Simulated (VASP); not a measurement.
# Al3Ga (Pm-3m) in VASP: notebook

Runs on Al3Ga. Level: r2SCAN. Tasks: single point.

Program: VASP 6.6.1. These are calculated values, not measurements. Logs are shortened: lines on timing, memory, paths and dates and some standing lists are left out, and cuts for length are marked.

## 1. The cell of the first run

It takes space group Pm-3m (No. 221, cubic). The conventional cell has a = 4.055 Å, b = 4.055 Å, c = 4.055 Å, α = 90.00°, β = 90.00°, γ = 90.00°. Al (site symmetry 4/mmm) has 8 Al at 2.87 Å and 4 Ga at 2.87 Å within 3.8 Å. Ga (site symmetry m-3m) has 12 Al at 2.87 Å within 3.8 Å.

## 2. Single point, r2SCAN

POSCAR reads:

```
Al3Ga
1.0
    4.0554663563      0.0000000000      0.0000000000
    0.0000000000      4.0554663563      0.0000000000
    0.0000000000      0.0000000000      4.0554663563
Al Ga
3 1
Direct
    0.5000000000      0.5000000000      0.0000000000
    0.0000000000      0.5000000000      0.5000000000
    0.5000000000      0.0000000000      0.5000000000
    0.0000000000      0.0000000000      0.0000000000
```

INCAR.step1 reads:

```
ALGO = Normal ; EDIFF = 1E-4
ENCUT = 520 ; GGA = PE
ISMEAR = -1 ; LASPH = T
LCHARG = F ; LREAL = F
LWAVE = T ; NBANDS = 19
NELM = 100 ; PREC = Accurate
SIGMA = 0.1
```

INCAR.step2 reads:

```
ALGO = Normal ; EDIFF = 1E-6
ENCUT = 520 ; ISIF = 2
ISMEAR = -1 ; ISTART = 1
LASPH = T ; LCHARG = F
LMIXTAU = T ; LREAL = F
LWAVE = F ; METAGGA = R2SCAN
NBANDS = 19 ; NELM = 100
PREC = Accurate ; SIGMA = 0.1
```

KPOINTS reads:

```
k-points
0
Gamma
  6 6 6
```

Potentials or basis: VASP PAW PBE potentials, release 64 (Al, Ga_d).

Started as:

```console
$ cat potpaw_PBE.64/Al/POTCAR potpaw_PBE.64/Ga_d/POTCAR > POTCAR
$ cp INCAR.step1 INCAR
$ mpirun -np 1 vasp_std > vasp.out
$ cp INCAR.step2 INCAR
$ mpirun -np 1 vasp_std > vasp.out
```

OUTCAR:

```text
EDIFF = 1E-6
   ENCUT = 520
   ISIF = 2
   ISMEAR = -1
   ISTART = 1
   LASPH = T
   LREAL = F
   METAGGA = R2SCAN
   NELM = 100
   PREC = Accurate

 ion  position               nearest neighbor table
   1  0.500  0.500  0.000-   2 2.87   3 2.87   4 2.87   2 2.87   3 2.87   3 2.87   4 2.87   3 2.87
                             2 2.87   4 2.87   2 2.87   4 2.87
   2  0.000  0.500  0.500-   1 2.87   3 2.87   4 2.87   1 2.87   4 2.87   3 2.87   4 2.87   4 2.87
                             1 2.87   3 2.87   1 2.87   3 2.87
   3  0.500  0.000  0.500-   1 2.87   2 2.87   4 2.87   1 2.87   4 2.87   1 2.87   2 2.87   1 2.87
                             2 2.87   4 2.87   4 2.87   2 2.87
   4  0.000  0.000  0.000-   1 2.87   2 2.87   3 2.87   2 2.87   3 2.87   1 2.87   2 2.87   2 2.87
                             1 2.87   3 2.87   3 2.87   1 2.87

  LATTYP: Found a simple cubic cell.
 ALAT       =     4.0554663563

  Lattice vectors:

 A1 = (   4.0554663563,   0.0000000000,   0.0000000000)
 A2 = (   0.0000000000,   4.0554663563,   0.0000000000)
 A3 = (   0.0000000000,   0.0000000000,   4.0554663563)

Analysis of symmetry for initial positions (statically):
=====================================================================
 Subroutine PRICEL returns:
 Original cell was already a primitive cell.

 Routine SETGRP: Setting up the symmetry group for a
 simple cubic supercell.

 Subroutine GETGRP returns: Found 48 space group operations
 (whereof 48 operations were pure point group operations)
 out of a pool of 48 trial point group operations.

The static configuration has the point symmetry O_h .

Analysis of symmetry for dynamics (positions and initial velocities):
=====================================================================
 Subroutine PRICEL returns:
 Original cell was already a primitive cell.

 Routine SETGRP: Setting up the symmetry group for a
 simple cubic supercell.

 Subroutine GETGRP returns: Found 48 space group operations
 (whereof 48 operations were pure point group operations)
 out of a pool of 48 trial point group operations.

The dynamic configuration has the point symmetry O_h .

 Subroutine INISYM returns: Found 48 space group operations
 (whereof 48 operations are pure point group operations),
 and found     1 'primitive' translations

----------------------------------------------------------------------------------------

                                     Primitive cell

  volume of cell :      66.6995

  direct lattice vectors                    reciprocal lattice vectors
     4.055466356  0.000000000  0.000000000     0.246580766  0.000000000  0.000000000
     0.000000000  4.055466356  0.000000000     0.000000000  0.246580766  0.000000000
     0.000000000  0.000000000  4.055466356     0.000000000  0.000000000  0.246580766

  length of vectors
     4.055466356  4.055466356  4.055466356     0.246580766  0.246580766  0.246580766

  position of ions in fractional coordinates (direct lattice)
     0.500000000  0.500000000  0.000000000
     0.000000000  0.500000000  0.500000000
     0.500000000  0.000000000  0.500000000
     0.000000000  0.000000000  0.000000000

  ion indices of the primitive-cell ions
   primitive index   ion index
                 1           1
                 2           2
                 3           3
                 4           4

----------------------------------------------------------------------------------------

 KPOINTS: k-points

Automatic generation of k-mesh.
 Grid dimensions read from file:
 generate k-points for:    6    6    6

 Generating k-lattice:

  Cartesian coordinates                     Fractional coordinates (reciprocal lattice)
     0.041096794  0.000000000  0.000000000     0.166666667  0.000000000  0.000000000
     0.000000000  0.041096794  0.000000000     0.000000000  0.166666667  0.000000000
     0.000000000  0.000000000  0.041096794     0.000000000  0.000000000  0.166666667

  Length of vectors
     0.041096794  0.041096794  0.041096794

  Shift w.r.t. Gamma in fractional coordinates (k-lattice)
     0.000000000  0.000000000  0.000000000

 Subroutine IBZKPT returns following result:
 ===========================================

 Found     20 irreducible k-points:

 Following reciprocal coordinates:
            Coordinates               Weight
  0.000000  0.000000  0.000000      1.000000
  0.166667  0.000000  0.000000      6.000000
  0.333333  0.000000  0.000000      6.000000
  0.500000  0.000000  0.000000      3.000000
  0.166667  0.166667  0.000000     12.000000
  0.333333  0.166667  0.000000     24.000000
[... 12 lines left out ...]
  0.500000  0.500000  0.333333      6.000000
  0.500000  0.500000  0.500000      1.000000
   k-points           NKPTS =     20   k-points in BZ     NKDIM =     20   number of bands    NBANDS=     19
   number of dos      NEDOS =    301   number of ions     NIONS =      4
   total plane-waves  NPLWV =  27000
   dimension x,y,z NGX =    30 NGY =   30 NGZ =   30
   dimension x,y,z NGXF=    60 NGYF=   60 NGZF=   60
   ions per type =               3   1
   NGX,Y,Z   is equivalent  to a cutoff of  12.30, 12.30, 12.30 a.u.
   NGXF,Y,Z  is equivalent  to a cutoff of  24.60, 24.60, 24.60 a.u.
 SYSTEM =  unknown system
   PREC   = accura    normal or accurate (medium, high low for compatibility)
   ISTART =      1    job   : 0-new  1-cont  2-samecut
   ICHARG =      0    charge: 1-file 2-atom 10-const
   ISPIN  =      1    spin polarized calculation?
   LNONCOLLINEAR =      F non collinear calculations
   LSORBIT =      F    spin-orbit coupling
   LASPH  =      T    aspherical Exc in radial PAW
   ENCUT  =  520.0 eV  38.22 Ry    6.18 a.u.   7.54  7.54  7.54*2*pi/ulx,y,z
   NELM   =    100;   NELMIN=  2; NELMDL=  0     # of ELM steps
   EDIFF  = 0.1E-05   stopping-criterion for ELM
   LREAL  =      F    real-space projection
   EDIFFG = 0.1E-04   stopping-criterion for IOM
   NSW    =      0    number of steps for IOM
   IBRION =     -1    ionic relax: 0-MD 1-quasi-New 2-CG
   NFREE  =      0    steps in history (QN), initial steepest desc. (CG)
   ISIF   =      2    stress and relaxation
   ISYM   =      2    0-nonsym 1-usesym 2-fastsym
   POTIM  = 0.5000    time-step for ionic-motion
   TEBEG  =    0.0;   TEEND  =   0.0 temperature during run
   PSTRESS=    0.0 pullay stress
   NELECT =      22.0000    total number of electrons
   NUPDOWN=      -1.0000    fix difference up-down
   EMIN   =  10.00;   EMAX   =-10.00  energy-range for DOS
   EFERMI =   0.00;   METHOD = LEGACY
   ISMEAR =    -1;   SIGMA  =   0.10  broadening in eV -4-tet -1-fermi 0-gaus
   EFERMI_NEDOS =   21; number of points for ismear=-14 and -15
   IALGO  =     38    algorithm
   IMIX   =      4    mixing-type and parameters
     AMIX     =   0.40;   BMIX     =  1.00
     AMIX_MAG =   1.60;   BMIX_MAG =  1.00
  volume/ion in A,a.u.               =      16.67       112.53
  Fermi-wavevector in a.u.,A,eV,Ry     =   1.131119  2.137505 17.407701  1.279430
  Thomas-Fermi vector in A             =   2.267817
   LORBIT       =      0    0 simple, 1 ext, 2 COOP (PROOUT), +10 PAW based schemes
   METAGGA = R2SCAN    functional components
   LHFCALC =     F    Hartree Fock is set to
   AEXX    =    0.0000 exact exchange contribution
   IVDW    =     0    specifies the selected vdW correction
   LEPSILON=     F    determine dielectric tensor
   LRPA    =     F    only Hartree local field effects (RPA)
 non-spin polarized calculation
  energy-cutoff  :      520.00
  volume of cell :       66.70
 maximum number of plane-waves:      1856
   NGX = 15   NGY = 15   NGZ = 15

 number of electron      22.0000023 magnetization

 Free energy of the ion-electron system (eV)
  ---------------------------------------------------
  ext. energy  EPLUGINS =         0.00000000
  ---------------------------------------------------
  free energy    TOTEN  =       -31.52682178 eV

  energy without entropy =      -31.48937855  energy(sigma->0) =      -31.50810017

 E-fermi :   7.5824     XC(G=0): -11.4000

 val. band max:        7.4448140457   @ k =   0.3333   0.0000   0.0000
 cond. band min:       7.6428486554   @ k =   0.5000   0.3333   0.0000
 fundamental gap:      0.1980346097
 Fermi energy:         7.5823807508

 k-point     1 :       0.0000    0.0000    0.0000
  band No.  band energies     occupation
      1      -7.8400      2.00000
      2      -7.8400      2.00000
      3      -7.8168      2.00000
      4      -7.8168      2.00000
      5      -7.8168      2.00000
      6      -4.4440      2.00000
[... 11 lines left out ...]
     18      13.5766      0.00000
     19      13.8083      0.00000

 k-point     2 :       0.1667    0.0000    0.0000
  band No.  band energies     occupation
      1      -7.8391      2.00000
      2      -7.8326      2.00000
      3      -7.8200      2.00000
      4      -7.8200      2.00000
      5      -7.8164      2.00000
      6      -4.1770      2.00000
[... 11 lines left out ...]
     18      13.7232      0.00000
     19      14.0478      0.00000

 k-point     3 :       0.3333    0.0000    0.0000
  band No.  band energies     occupation
      1      -7.8372      2.00000
      2      -7.8266      2.00000
      3      -7.8266      2.00000
      4      -7.8182      2.00000
      5      -7.8157      2.00000
      6      -3.3796      2.00000
[... 11 lines left out ...]
     18      14.4488      0.00000
     19      14.7368      0.00000

 k-point     4 :       0.5000    0.0000    0.0000
  band No.  band energies     occupation
      1      -7.8362      2.00000
      2      -7.8298      2.00000
      3      -7.8298      2.00000
      4      -7.8154      2.00000
      5      -7.8111      2.00000
      6      -2.2660      2.00000
[... 11 lines left out ...]
     18      15.4410      0.00000
     19      15.9500      0.00000

 k-point     5 :       0.1667    0.1667    0.0000
  band No.  band energies     occupation
      1      -7.8352      2.00000
      2      -7.8281      2.00000
      3      -7.8241      2.00000
      4      -7.8198      2.00000
      5      -7.8195      2.00000
      6      -3.9101      2.00000
[... 11 lines left out ...]
     18      13.9747      0.00000
     19      15.7746      0.00000

 k-point     6 :       0.3333    0.1667    0.0000
  band No.  band energies     occupation
      1      -7.8331      2.00000
      2      -7.8314      2.00000
      3      -7.8261      2.00000
      4      -7.8188      2.00000
      5      -7.8142      2.00000
      6      -3.1135      2.00000
[... 11 lines left out ...]
     18      13.0938      0.00000
     19      14.8435      0.00000

 k-point     7 :       0.5000    0.1667    0.0000
  band No.  band energies     occupation
      1      -7.8362      2.00000
      2      -7.8312      2.00000
      3      -7.8293      2.00000
      4      -7.8184      2.00000
      5      -7.8070      2.00000
      6      -2.0077      2.00000
[... 11 lines left out ...]
     18      14.0387      0.00000
     19      14.4950      0.00000

 k-point     8 :       0.3333    0.3333    0.0000
  band No.  band energies     occupation
      1      -7.8434      2.00000
      2      -7.8264      2.00000
      3      -7.8252      2.00000
      4      -7.8249      2.00000
      5      -7.8025      2.00000
      6      -2.3211      2.00000
[... 168 lines left out ...]
 k-point    16 :       0.5000    0.5000    0.1667
  band No.  band energies     occupation
      1      -7.8535      2.00000
      2      -7.8331      2.00000
      3      -7.8331      2.00000
      4      -7.8140      2.00000
      5      -7.7888      2.00000
      6      -0.0204      2.00000
[... 11 lines left out ...]
     18      17.7671      0.00000
     19      17.7768      0.00000

 k-point    17 :       0.3333    0.3333    0.3333
  band No.  band energies     occupation
      1      -7.8416      2.00000
      2      -7.8396      2.00000
      3      -7.8396      2.00000
      4      -7.8013      2.00000
      5      -7.8013      2.00000
      6      -1.2701      2.00000
[... 11 lines left out ...]
     18      16.4736      0.00000
     19      16.4736      0.00000

 k-point    18 :       0.5000    0.3333    0.3333
  band No.  band energies     occupation
      1      -7.8460      2.00000
      2      -7.8444      2.00000
      3      -7.8392      2.00000
      4      -7.8010      2.00000
      5      -7.7931      2.00000
      6      -0.2159      2.00000
[... 11 lines left out ...]
     18      17.5121      0.00000
     19      17.7234      0.00000

 k-point    19 :       0.5000    0.5000    0.3333
  band No.  band energies     occupation
      1      -7.8508      2.00000
      2      -7.8440      2.00000
      3      -7.8440      2.00000
      4      -7.7969      2.00000
      5      -7.7886      2.00000
      6       0.7231      2.00000
[... 11 lines left out ...]
     18      18.5324      0.00000
     19      18.5633      0.00000

 k-point    20 :       0.5000    0.5000    0.5000
  band No.  band energies     occupation
      1      -7.8494      2.00000
      2      -7.8494      2.00000
      3      -7.8494      2.00000
      4      -7.7885      2.00000
      5      -7.7885      2.00000
      6       1.6046      2.00000
[... 11 lines left out ...]
     18      19.6720      0.00000
     19      19.7534      0.00000

------------------------ aborting loop because EDIFF is reached ----------------------------------------

  FORCE on cell =-STRESS in cart. coord.  units (eV):
  Direction    XX          YY          ZZ          XY          YZ          ZX
  --------------------------------------------------------------------------------------
  -------------------------------------------------------------------------------------
  Total       -1.0922049     -1.0922049     -1.0922049     -0.0000000     -0.0000000      0.0000000
  in kB      -26.2356780    -26.2356780    -26.2356780     -0.0000000     -0.0000000      0.0000000
  external PRESSURE =     -26.2356780 kB  Pullay stress =       0.0000000 kB

 VOLUME and BASIS-vectors are now :
 -----------------------------------------------------------------------------
  energy-cutoff  :      520.00
  volume of cell :       66.70
      direct lattice vectors                 reciprocal lattice vectors
     4.055466356  0.000000000  0.000000000     0.246580766  0.000000000  0.000000000
     0.000000000  4.055466356  0.000000000     0.000000000  0.246580766  0.000000000
     0.000000000  0.000000000  4.055466356     0.000000000  0.000000000  0.246580766

 POSITION                                       TOTAL-FORCE (eV/Angst)
 -----------------------------------------------------------------------------------
      2.02773      2.02773      0.00000         0.000000      0.000000      0.000000
      0.00000      2.02773      2.02773         0.000000      0.000000      0.000000
      2.02773      0.00000      2.02773         0.000000      0.000000      0.000000
      0.00000      0.00000      0.00000         0.000000      0.000000      0.000000
 -----------------------------------------------------------------------------------
    total drift:                                0.000000     -0.000000      0.000000

  FREE ENERGIE OF THE ION-ELECTRON SYSTEM (eV)
  ---------------------------------------------------
  free  energy   TOTEN  =       -31.5268217842 eV

  energy  without entropy=      -31.4893785488  energy(sigma->0) =      -31.50810017
```

It took 93 s on 1 thread of Intel Xeon 8259CL, shared host; peak memory 0.18 GiB.

What came out:

```
Free energy            : -31.5268 eV
Pressure               : -2.6 GPa
Band gap on the k mesh : zero (bands 11 and 12 overlap by 5.52 eV)
```

Levels at points of the mesh, in eV from the Fermi level:
| k point | band 9 | band 10 | band 11 | band 12 | band 13 | band 14 |
| --- | --- | --- | --- | --- | --- | --- |
| (0.00, 0.00, 0.00) | -3.16 | -2.59 | -1.12 | -1.12 | 5.78 | 5.78 |
| (0.50, 0.00, 0.00) | -1.02 | -0.60 | -0.60 | 0.07 | 0.32 | 0.79 |
| (0.50, 0.50, 0.00) | -6.85 | 1.09 | 1.31 | 1.82 | 1.82 | 2.50 |
| (0.50, 0.50, 0.50) | -4.94 | -4.91 | -4.21 | -4.21 | -4.21 | 11.85 |

Caveat: the PAW data sets were made with another functional, which shifts forces and pressure a little.

## 3. Single point, r2SCAN

This run uses another cell than the first one, of 17.00 Å³/atom.

POSCAR reads:

```
Al3Ga
1.0
    4.0812980487      0.0000000000      0.0000000000
    0.0000000000      4.0812980487      0.0000000000
    0.0000000000      0.0000000000      4.0812980487
Al Ga
3 1
Direct
    0.5000000000      0.5000000000      0.0000000000
    0.0000000000      0.5000000000      0.5000000000
    0.5000000000      0.0000000000      0.5000000000
    0.0000000000      0.0000000000      0.0000000000
```

INCAR.step1 reads:

```
SYSTEM = Al3Ga
ALGO = Normal
EDIFF = 1E-4
ENCUT = 520
GGA = PE
ISMEAR = -1
LASPH = .True.
LCHARG = .False.
LREAL = .False.
LWAVE = .True.
NBANDS = 19
NELM = 60
PREC = Accurate
SIGMA = 0.1
```

INCAR.step2 reads:

```
SYSTEM = Al3Ga
ALGO = Normal
EDIFF = 1E-6
ENCUT = 520
ISIF = 2
ISMEAR = -1
ISTART = 1
LASPH = .True.
LCHARG = .True.
LELF = .True.
LMIXTAU = .True.
LREAL = .False.
LVHAR = .True.
LWAVE = .False.
METAGGA = R2SCAN
NBANDS = 19
NELM = 60
PREC = Accurate
SIGMA = 0.1
```

KPOINTS reads:

```
k-points
0
Gamma
  6 6 6
  0 0 0
```

Potentials or basis: VASP PAW PBE potentials, release 64 (Al, Ga_d).

Started as:

```console
$ cat potpaw_PBE.64/Al/POTCAR potpaw_PBE.64/Ga_d/POTCAR > POTCAR
$ cp INCAR.step1 INCAR
$ mpirun -np 1 vasp_std > vasp.out
$ cp INCAR.step2 INCAR
$ mpirun -np 1 vasp_std > vasp.out
```

It took 96 s on 1 thread of Intel Xeon 8259CL, shared host; peak memory 0.18 GiB.

Results (log left out):

* Free energy: -31.5003 eV
* Pressure: -3.9 GPa
* Band gap on the k mesh: zero (bands 11 and 12 overlap by 5.51 eV)

Levels at points of the mesh, in eV from the Fermi level:
| k point | band 7 | band 8 | band 9 | band 10 | band 11 | band 12 | band 13 | band 14 | band 15 | band 16 |
| --- | --- | --- | --- | --- | --- | --- | --- | --- | --- | --- |
| (0.00, 0.00, 0.00) | -3.11 | -3.11 | -3.11 | -2.58 | -1.13 | -1.13 | 5.70 | 5.70 | 5.70 | 5.90 |
| (0.50, 0.00, 0.00) | -9.25 | -0.98 | -0.98 | -0.59 | -0.59 | 0.11 | 0.22 | 0.81 | 1.37 | 7.74 |
| (0.50, 0.50, 0.00) | -6.95 | -6.95 | -6.78 | 1.10 | 1.31 | 1.81 | 1.81 | 2.43 | 2.93 | 2.93 |
| (0.50, 0.50, 0.50) | -4.86 | -4.86 | -4.86 | -4.83 | -4.20 | -4.20 | -4.20 | 11.65 | 11.65 | 11.65 |

Caveat: the cell stands under tension; the PAW data sets were made with another functional, which shifts forces and pressure a little.
